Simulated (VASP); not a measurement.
# KCuCl3 (Pm-3m) in VASP: notebook

One crystal, KCuCl3, is run at these levels: PBEsol, LDA; tasks: relaxation of cell and atoms.

Everything below comes from runs of VASP 6.6.1. Logs are shortened: lines on timing, memory, paths and dates and some standing lists are left out, and cuts for length are marked.

### 1 Starting point

Symmetry: Pm-3m, No. 221, cubic system. The conventional cell has a = 4.798 Å, b = 4.798 Å, c = 4.798 Å, α = 90.00°, β = 90.00°, γ = 90.00°. K (site symmetry m-3m) has 12 Cl at 3.39 Å as nearest neighbours. Cu (site symmetry m-3m) is surrounded by 6 Cl at 2.40 Å. Cl (site symmetry 4/mmm) has 2 Cu at 2.40 Å as nearest neighbours.

The cell comes from a database or a generator and needn't be the stable form of this composition.

### 2 Relaxation of cell and atoms, PBEsol

INCAR reads:

```
ALGO     = Normal         # electronic algorithm
EDIFF    = 1E-6           # SCF threshold, eV
EDIFFG   = -0.01          # ionic threshold
ENCUT    = 600            # plane-wave cutoff, eV
GGA      = PS             # functional
IBRION   = 2              # ionic algorithm
ISIF     = 3              # what is computed and relaxed
ISMEAR   = -1             # smearing method
LASPH    = T              # aspherical terms in the spheres
LCHARG   = F              # write CHGCAR
LREAL    = F              # projectors in reciprocal space
LWAVE    = F              # write WAVECAR
NELM     = 80             # most SCF steps
NSW      = 80             # ionic steps
PREC     = Accurate       # precision mode
SIGMA    = 0.1            # smearing width, eV
```

KPOINTS reads:

```
k-points
0
Gamma
  5 5 5
```

POSCAR reads:

```
KCuCl3
1.0
    4.7980520000      0.0000000000      0.0000000000
    0.0000000000      4.7980520000      0.0000000000
    0.0000000000      0.0000000000      4.7980520000
K Cu Cl
1 1 3
Direct
    0.0000000000      0.0000000000      0.0000000000
    0.5000000000      0.5000000000      0.5000000000
    0.0000000000      0.5000000000      0.5000000000
    0.5000000000      0.0000000000      0.5000000000
    0.5000000000      0.5000000000      0.0000000000
```

Potentials or basis: VASP PAW PBE potentials, release 64 (K_sv, Cu, Cl).

On the command line:

```console
$ cat potpaw_PBE.64/K_sv/POTCAR potpaw_PBE.64/Cu/POTCAR potpaw_PBE.64/Cl/POTCAR > POTCAR
$ mpirun -np 1 vasp_std > vasp.out
```

OUTCAR:

```text
EDIFF = 1E-6
   EDIFFG = -0.01
   ENCUT = 600
   GGA = PS
   IBRION = 2
   ISIF = 3
   ISMEAR = -1
   LASPH = T
   LREAL = F
   NELM = 80
   NSW = 80
   PREC = Accurate

 ion  position               nearest neighbor table
   1  0.000  0.000  0.000-
   2  0.500  0.500  0.500-   3 2.40   4 2.40   5 2.40   5 2.40   4 2.40   3 2.40
   3  0.000  0.500  0.500-   2 2.40   2 2.40
   4  0.500  0.000  0.500-   2 2.40   2 2.40
   5  0.500  0.500  0.000-   2 2.40   2 2.40

  LATTYP: Found a simple cubic cell.
 ALAT       =     4.7980520000

  Lattice vectors:

 A1 = (   4.7980520000,   0.0000000000,   0.0000000000)
 A2 = (   0.0000000000,   4.7980520000,   0.0000000000)
 A3 = (   0.0000000000,   0.0000000000,   4.7980520000)

Analysis of symmetry for initial positions (statically):
=====================================================================
 Subroutine PRICEL returns:
 Original cell was already a primitive cell.

 Routine SETGRP: Setting up the symmetry group for a
 simple cubic supercell.

 Subroutine GETGRP returns: Found 48 space group operations
 (whereof 48 operations were pure point group operations)
 out of a pool of 48 trial point group operations.

The static configuration has the point symmetry O_h .

Analysis of symmetry for dynamics (positions and initial velocities):
=====================================================================
 Subroutine PRICEL returns:
 Original cell was already a primitive cell.

 Routine SETGRP: Setting up the symmetry group for a
 simple cubic supercell.

 Subroutine GETGRP returns: Found 48 space group operations
 (whereof 48 operations were pure point group operations)
 out of a pool of 48 trial point group operations.

The dynamic configuration has the point symmetry O_h .

 Subroutine INISYM returns: Found 48 space group operations
 (whereof 48 operations are pure point group operations),
 and found     1 'primitive' translations

----------------------------------------------------------------------------------------

                                     Primitive cell

  volume of cell :     110.4574

  direct lattice vectors                    reciprocal lattice vectors
     4.798052000  0.000000000  0.000000000     0.208417916  0.000000000  0.000000000
     0.000000000  4.798052000  0.000000000     0.000000000  0.208417916  0.000000000
     0.000000000  0.000000000  4.798052000     0.000000000  0.000000000  0.208417916

  length of vectors
     4.798052000  4.798052000  4.798052000     0.208417916  0.208417916  0.208417916

  position of ions in fractional coordinates (direct lattice)
     0.000000000  0.000000000  0.000000000
     0.500000000  0.500000000  0.500000000
     0.000000000  0.500000000  0.500000000
     0.500000000  0.000000000  0.500000000
     0.500000000  0.500000000  0.000000000

  ion indices of the primitive-cell ions
   primitive index   ion index
                 1           1
                 2           2
                 3           3
                 4           4
                 5           5

----------------------------------------------------------------------------------------

 KPOINTS: k-points

Automatic generation of k-mesh.
 Grid dimensions read from file:
 generate k-points for:    5    5    5

 Generating k-lattice:

  Cartesian coordinates                     Fractional coordinates (reciprocal lattice)
     0.041683583  0.000000000  0.000000000     0.200000000  0.000000000  0.000000000
     0.000000000  0.041683583  0.000000000     0.000000000  0.200000000  0.000000000
     0.000000000  0.000000000  0.041683583     0.000000000  0.000000000  0.200000000

  Length of vectors
     0.041683583  0.041683583  0.041683583

  Shift w.r.t. Gamma in fractional coordinates (k-lattice)
     0.000000000  0.000000000  0.000000000

 Subroutine IBZKPT returns following result:
 ===========================================

 Found     10 irreducible k-points:

 Following reciprocal coordinates:
            Coordinates               Weight
  0.000000  0.000000  0.000000      1.000000
  0.200000  0.000000  0.000000      6.000000
  0.400000  0.000000  0.000000      6.000000
  0.200000  0.200000  0.000000     12.000000
  0.400000  0.200000  0.000000     24.000000
  0.400000  0.400000  0.000000     12.000000
  0.200000  0.200000  0.200000      8.000000
  0.400000  0.200000  0.200000     24.000000
  0.400000  0.400000  0.200000     24.000000
  0.400000  0.400000  0.400000      8.000000
   k-points           NKPTS =     10   k-points in BZ     NKDIM =     10   number of bands    NBANDS=     24
   number of dos      NEDOS =    301   number of ions     NIONS =      5
   total plane-waves  NPLWV =  64000
   dimension x,y,z NGX =    40 NGY =   40 NGZ =   40
   dimension x,y,z NGXF=    80 NGYF=   80 NGZF=   80
   ions per type =               1   1   3
   NGX,Y,Z   is equivalent  to a cutoff of  13.86, 13.86, 13.86 a.u.
   NGXF,Y,Z  is equivalent  to a cutoff of  27.72, 27.72, 27.72 a.u.
 SYSTEM =  unknown system
   PREC   = accura    normal or accurate (medium, high low for compatibility)
   ISTART =      0    job   : 0-new  1-cont  2-samecut
   ICHARG =      2    charge: 1-file 2-atom 10-const
   ISPIN  =      1    spin polarized calculation?
   LNONCOLLINEAR =      F non collinear calculations
   LSORBIT =      F    spin-orbit coupling
   LASPH  =      T    aspherical Exc in radial PAW
   ENCUT  =  600.0 eV  44.10 Ry    6.64 a.u.   9.58  9.58  9.58*2*pi/ulx,y,z
   NELM   =     80;   NELMIN=  2; NELMDL= -5     # of ELM steps
   EDIFF  = 0.1E-05   stopping-criterion for ELM
   LREAL  =      F    real-space projection
   EDIFFG = -.1E-01   stopping-criterion for IOM
   NSW    =     80    number of steps for IOM
   IBRION =      2    ionic relax: 0-MD 1-quasi-New 2-CG
   NFREE  =      1    steps in history (QN), initial steepest desc. (CG)
   ISIF   =      3    stress and relaxation
   ISYM   =      2    0-nonsym 1-usesym 2-fastsym
   POTIM  = 0.5000    time-step for ionic-motion
   TEBEG  =    0.0;   TEEND  =   0.0 temperature during run
   PSTRESS=    0.0 pullay stress
   NELECT =      41.0000    total number of electrons
   NUPDOWN=      -1.0000    fix difference up-down
   EMIN   =  10.00;   EMAX   =-10.00  energy-range for DOS
   EFERMI =   0.00;   METHOD = LEGACY
   ISMEAR =    -1;   SIGMA  =   0.10  broadening in eV -4-tet -1-fermi 0-gaus
   EFERMI_NEDOS =   21; number of points for ismear=-14 and -15
   IALGO  =     38    algorithm
   IMIX   =      4    mixing-type and parameters
     AMIX     =   0.40;   BMIX     =  1.00
     AMIX_MAG =   1.60;   BMIX_MAG =  1.00
  volume/ion in A,a.u.               =      22.09       149.08
  Fermi-wavevector in a.u.,A,eV,Ry     =   1.176534  2.223327 18.833625  1.384232
  Thomas-Fermi vector in A             =   2.312896
   LORBIT       =      0    0 simple, 1 ext, 2 COOP (PROOUT), +10 PAW based schemes
   GGA     = PS    functional components
   LHFCALC =     F    Hartree Fock is set to
   AEXX    =    0.0000 exact exchange contribution
   IVDW    =     0    specifies the selected vdW correction
   LEPSILON=     F    determine dielectric tensor
   LRPA    =     F    only Hartree local field effects (RPA)
 conjugate gradient relaxation of ions
 non-spin polarized calculation
  energy-cutoff  :      600.00
  volume of cell :      110.46
 maximum number of plane-waves:      3743
 NGX is ok and might be reduce to    40
   NGX = 19   NGY = 19   NGZ = 19

--------------------------------------- Ionic step        1  -------------------------------------------

 number of electron      40.9999998 magnetization

 Free energy of the ion-electron system (eV)
  ---------------------------------------------------
  ext. energy  EPLUGINS =         0.00000000
  ---------------------------------------------------
  free energy    TOTEN  =       -17.01687212 eV

  energy without entropy =      -16.97377184  energy(sigma->0) =      -16.99532198

------------------------ aborting loop because EDIFF is reached ----------------------------------------

  FORCE on cell =-STRESS in cart. coord.  units (eV):
  Direction    XX          YY          ZZ          XY          YZ          ZX
  --------------------------------------------------------------------------------------
  -------------------------------------------------------------------------------------
  Total       -0.8335204     -0.8335204     -0.8335204     -0.0000000      0.0000000     -0.0000000
  in kB      -12.0901581    -12.0901581    -12.0901581     -0.0000000      0.0000000     -0.0000000
  external PRESSURE =     -12.0901581 kB  Pullay stress =       0.0000000 kB

 VOLUME and BASIS-vectors are now :
 -----------------------------------------------------------------------------
  energy-cutoff  :      600.00
  volume of cell :      110.46
      direct lattice vectors                 reciprocal lattice vectors
     4.798052000  0.000000000  0.000000000     0.208417916  0.000000000  0.000000000
     0.000000000  4.798052000  0.000000000     0.000000000  0.208417916  0.000000000
     0.000000000  0.000000000  4.798052000     0.000000000  0.000000000  0.208417916
[... 40 lines left out ...]
 POSITION                                       TOTAL-FORCE (eV/Angst)
 -----------------------------------------------------------------------------------
      0.00000      0.00000      0.00000         0.000000      0.000000      0.000000
      2.37973      2.37973      2.37973        -0.000000     -0.000000      0.000000
     -0.00000      2.37973      2.37973         0.000000      0.000000      0.000000
      2.37973     -0.00000      2.37973         0.000000      0.000000      0.000000
      2.37973      2.37973     -0.00000         0.000000      0.000000      0.000000
 -----------------------------------------------------------------------------------
    total drift:                               -0.000000      0.000000     -0.000000

  FREE ENERGIE OF THE ION-ELECTRON SYSTEM (eV)
  ---------------------------------------------------
  free  energy   TOTEN  =       -17.0283350347 eV

  energy  without entropy=      -16.9861980065  energy(sigma->0) =      -17.00726652

--------------------------------------- Ionic step        3  -------------------------------------------

 number of electron      40.9999994 magnetization

 Free energy of the ion-electron system (eV)
  ---------------------------------------------------
  ext. energy  EPLUGINS =         0.00000000
  ---------------------------------------------------
  free energy    TOTEN  =       -17.02851632 eV

  energy without entropy =      -16.98655866  energy(sigma->0) =      -17.00753749

 E-fermi :   1.7218     XC(G=0):  -9.4043

 val. band max:        1.6441666524   @ k =   0.4000   0.2000   0.2000
 cond. band min:       2.3283035765   @ k =   0.4000   0.4000   0.4000
 fundamental gap:      0.6841369242
 Fermi energy:         1.7218035806

 k-point     1 :       0.0000    0.0000    0.0000
  band No.  band energies     occupation
      1     -26.4733      2.00000
      2     -13.2791      2.00000
      3     -12.0574      2.00000
      4     -12.0574      2.00000
      5     -10.0423      2.00000
      6     -10.0423      2.00000
[... 16 lines left out ...]
     23       6.7212      0.00000
     24       7.9230      0.00000
[... 263 lines left out ...]
 POSITION                                       TOTAL-FORCE (eV/Angst)
 -----------------------------------------------------------------------------------
      0.00000      0.00000      0.00000         0.000000      0.000000      0.000000
      2.37585      2.37585      2.37585        -0.000000     -0.000000      0.000000
     -0.00000      2.37585      2.37585         0.000000      0.000000      0.000000
      2.37585     -0.00000      2.37585         0.000000      0.000000      0.000000
      2.37585      2.37585     -0.00000         0.000000      0.000000      0.000000
 -----------------------------------------------------------------------------------
    total drift:                               -0.000000      0.000000     -0.000000

  FREE ENERGIE OF THE ION-ELECTRON SYSTEM (eV)
  ---------------------------------------------------
  free  energy   TOTEN  =       -17.0285163173 eV

  energy  without entropy=      -16.9865586606  energy(sigma->0) =      -17.00753749

 reached required accuracy - stopping structural energy minimisation
```

Run time: 96 s. Hardware: 1 thread of Intel Xeon Platinum 8375C at 2.90GHz (Ice Lake), shared host; peak memory 0.26 GiB.

What came out:

```yaml
Free_energy: -17.0285 eV
Relaxed_volume: 21.46 Å³/atom
Relaxed_cell: a = 4.752 Å, b = 4.752 Å, c = 4.752 Å, α = 90.00°, β = 90.00°, γ = 90.00°
Space_group_after_relaxing_to_0.05_Å: Pm-3m (No. 221)
Energy_gained_by_relaxing: 2.3 meV/atom
Ionic_steps: 3
Pressure_after_relaxing: 0.1 GPa
Band_gap_on_the_k_mesh: none (metal or under the smearing width)
```

The path:
| step | energy change (eV) | largest force (eV/Å) | pressure (GPa) | volume (Å³) |
| --- | --- | --- | --- | --- |
| 1 | 0.0000 | 0.0000 | -1.21 | 110.46 |
| 2 | -0.0115 | 0.0000 | -0.19 | 107.81 |
| 3 | -0.0116 | 0.0000 | 0.06 | 107.29 |

Final structure:
```
K Cu Cl
1.0
     4.75171    0.00000    0.00000
     0.00000    4.75171    0.00000
     0.00000    0.00000    4.75171
K Cu Cl
1 1 3
Direct
  0.00000 0.00000 0.00000
  0.50000 0.50000 0.50000
  0.00000 0.50000 0.50000
  0.50000 0.00000 0.50000
  0.50000 0.50000 0.00000
```

Levels at points of the mesh, in eV from the Fermi level:
```csv
k point,band 17,band 18,band 19,band 20,band 21,band 22,band 23,band 24
"(0.00, 0.00, 0.00)",-1.59,-1.59,-1.16,-1.16,-1.16,2.69,5.00,6.20
```

Caveat: the PAW data sets were made with another functional, which shifts forces and pressure a little; an odd number of electrons without spin polarisation forces a metal; a magnetic or distorted state may lie lower; the run has no spin polarisation; semilocal functionals often make such compounds metallic where correlation or magnetic order opens a gap, which also shifts bond lengths. With open d or f shells a metallic result of PBEsol can be an artefact of self-interaction; +U or a hybrid may open a gap.

### 3 Relaxation of cell and atoms, LDA

INCAR reads:

```
  ALGO = Normal
  EDIFF = 1E-6
  EDIFFG = -0.01
  ENCUT = 600
  IBRION = 2
  ISIF = 3
  ISMEAR = -1
  LASPH = True
  LCHARG = False
  LREAL = False
  LWAVE = False
  NELM = 100
  NSW = 80
  PREC = Accurate
  SIGMA = 0.1
```

KPOINTS is that of step 2.

POSCAR is that of step 2.

Potentials or basis: VASP PAW LDA potentials, release 64 (K_sv, Cu, Cl).

On the command line:

```console
$ cat potpaw_LDA.64/K_sv/POTCAR potpaw_LDA.64/Cu/POTCAR potpaw_LDA.64/Cl/POTCAR > POTCAR
$ mpirun -np 1 vasp_std > vasp.out
```

Run time: 87 s. Hardware: 1 thread of Intel Xeon Platinum 8375C at 2.90GHz (Ice Lake), shared host; peak memory 0.22 GiB.

It converged, with:

| Item | Value |
| --- | --- |
| Free energy | -18.4556 eV |
| Relaxed volume | 20.38 Å³/atom |
| Relaxed cell | a = 4.671 Å, b = 4.671 Å, c = 4.671 Å, α = 90.00°, β = 90.00°, γ = 90.00° |
| Space group after relaxing (to 0.05 Å) | Pm-3m (No. 221) |
| Energy gained by relaxing | 21.0 meV/atom |
| Ionic steps | 3 |
| Pressure after relaxing | 0.0 GPa |
| Band gap on the k mesh | none (metal or under the smearing width) |

Step by step:
```tsv
step	energy change (eV)	largest force (eV/Å)	pressure (GPa)	volume (Å³)
1	0.0000	0.0000	-3.63	110.46
2	-0.1039	0.0000	-0.39	102.64
3	-0.1048	0.0000	-0.01	101.91
```

Final structure:
```
K Cu Cl
1.0
     4.67098    0.00000    0.00000
     0.00000    4.67098    0.00000
     0.00000    0.00000    4.67098
K Cu Cl
1 1 3
Direct
  0.00000 0.00000 0.00000
  0.50000 0.50000 0.50000
  0.00000 0.50000 0.50000
  0.50000 0.00000 0.50000
  0.50000 0.50000 0.00000
```

Levels at points of the mesh, in eV from the Fermi level:
```
           k point  band 18  band 19  band 20  band 21  band 22  band 23  band 24
(0.00, 0.00, 0.00)    -1.67    -1.19    -1.19    -1.19     2.72     4.92     5.90
```

Caveat: an odd number of electrons without spin polarisation forces a metal; a magnetic or distorted state may lie lower; the run has no spin polarisation; semilocal functionals often make such compounds metallic where correlation or magnetic order opens a gap, which also shifts bond lengths. With open d or f shells a metallic result of LDA can be an artefact of self-interaction; +U or a hybrid may open a gap.
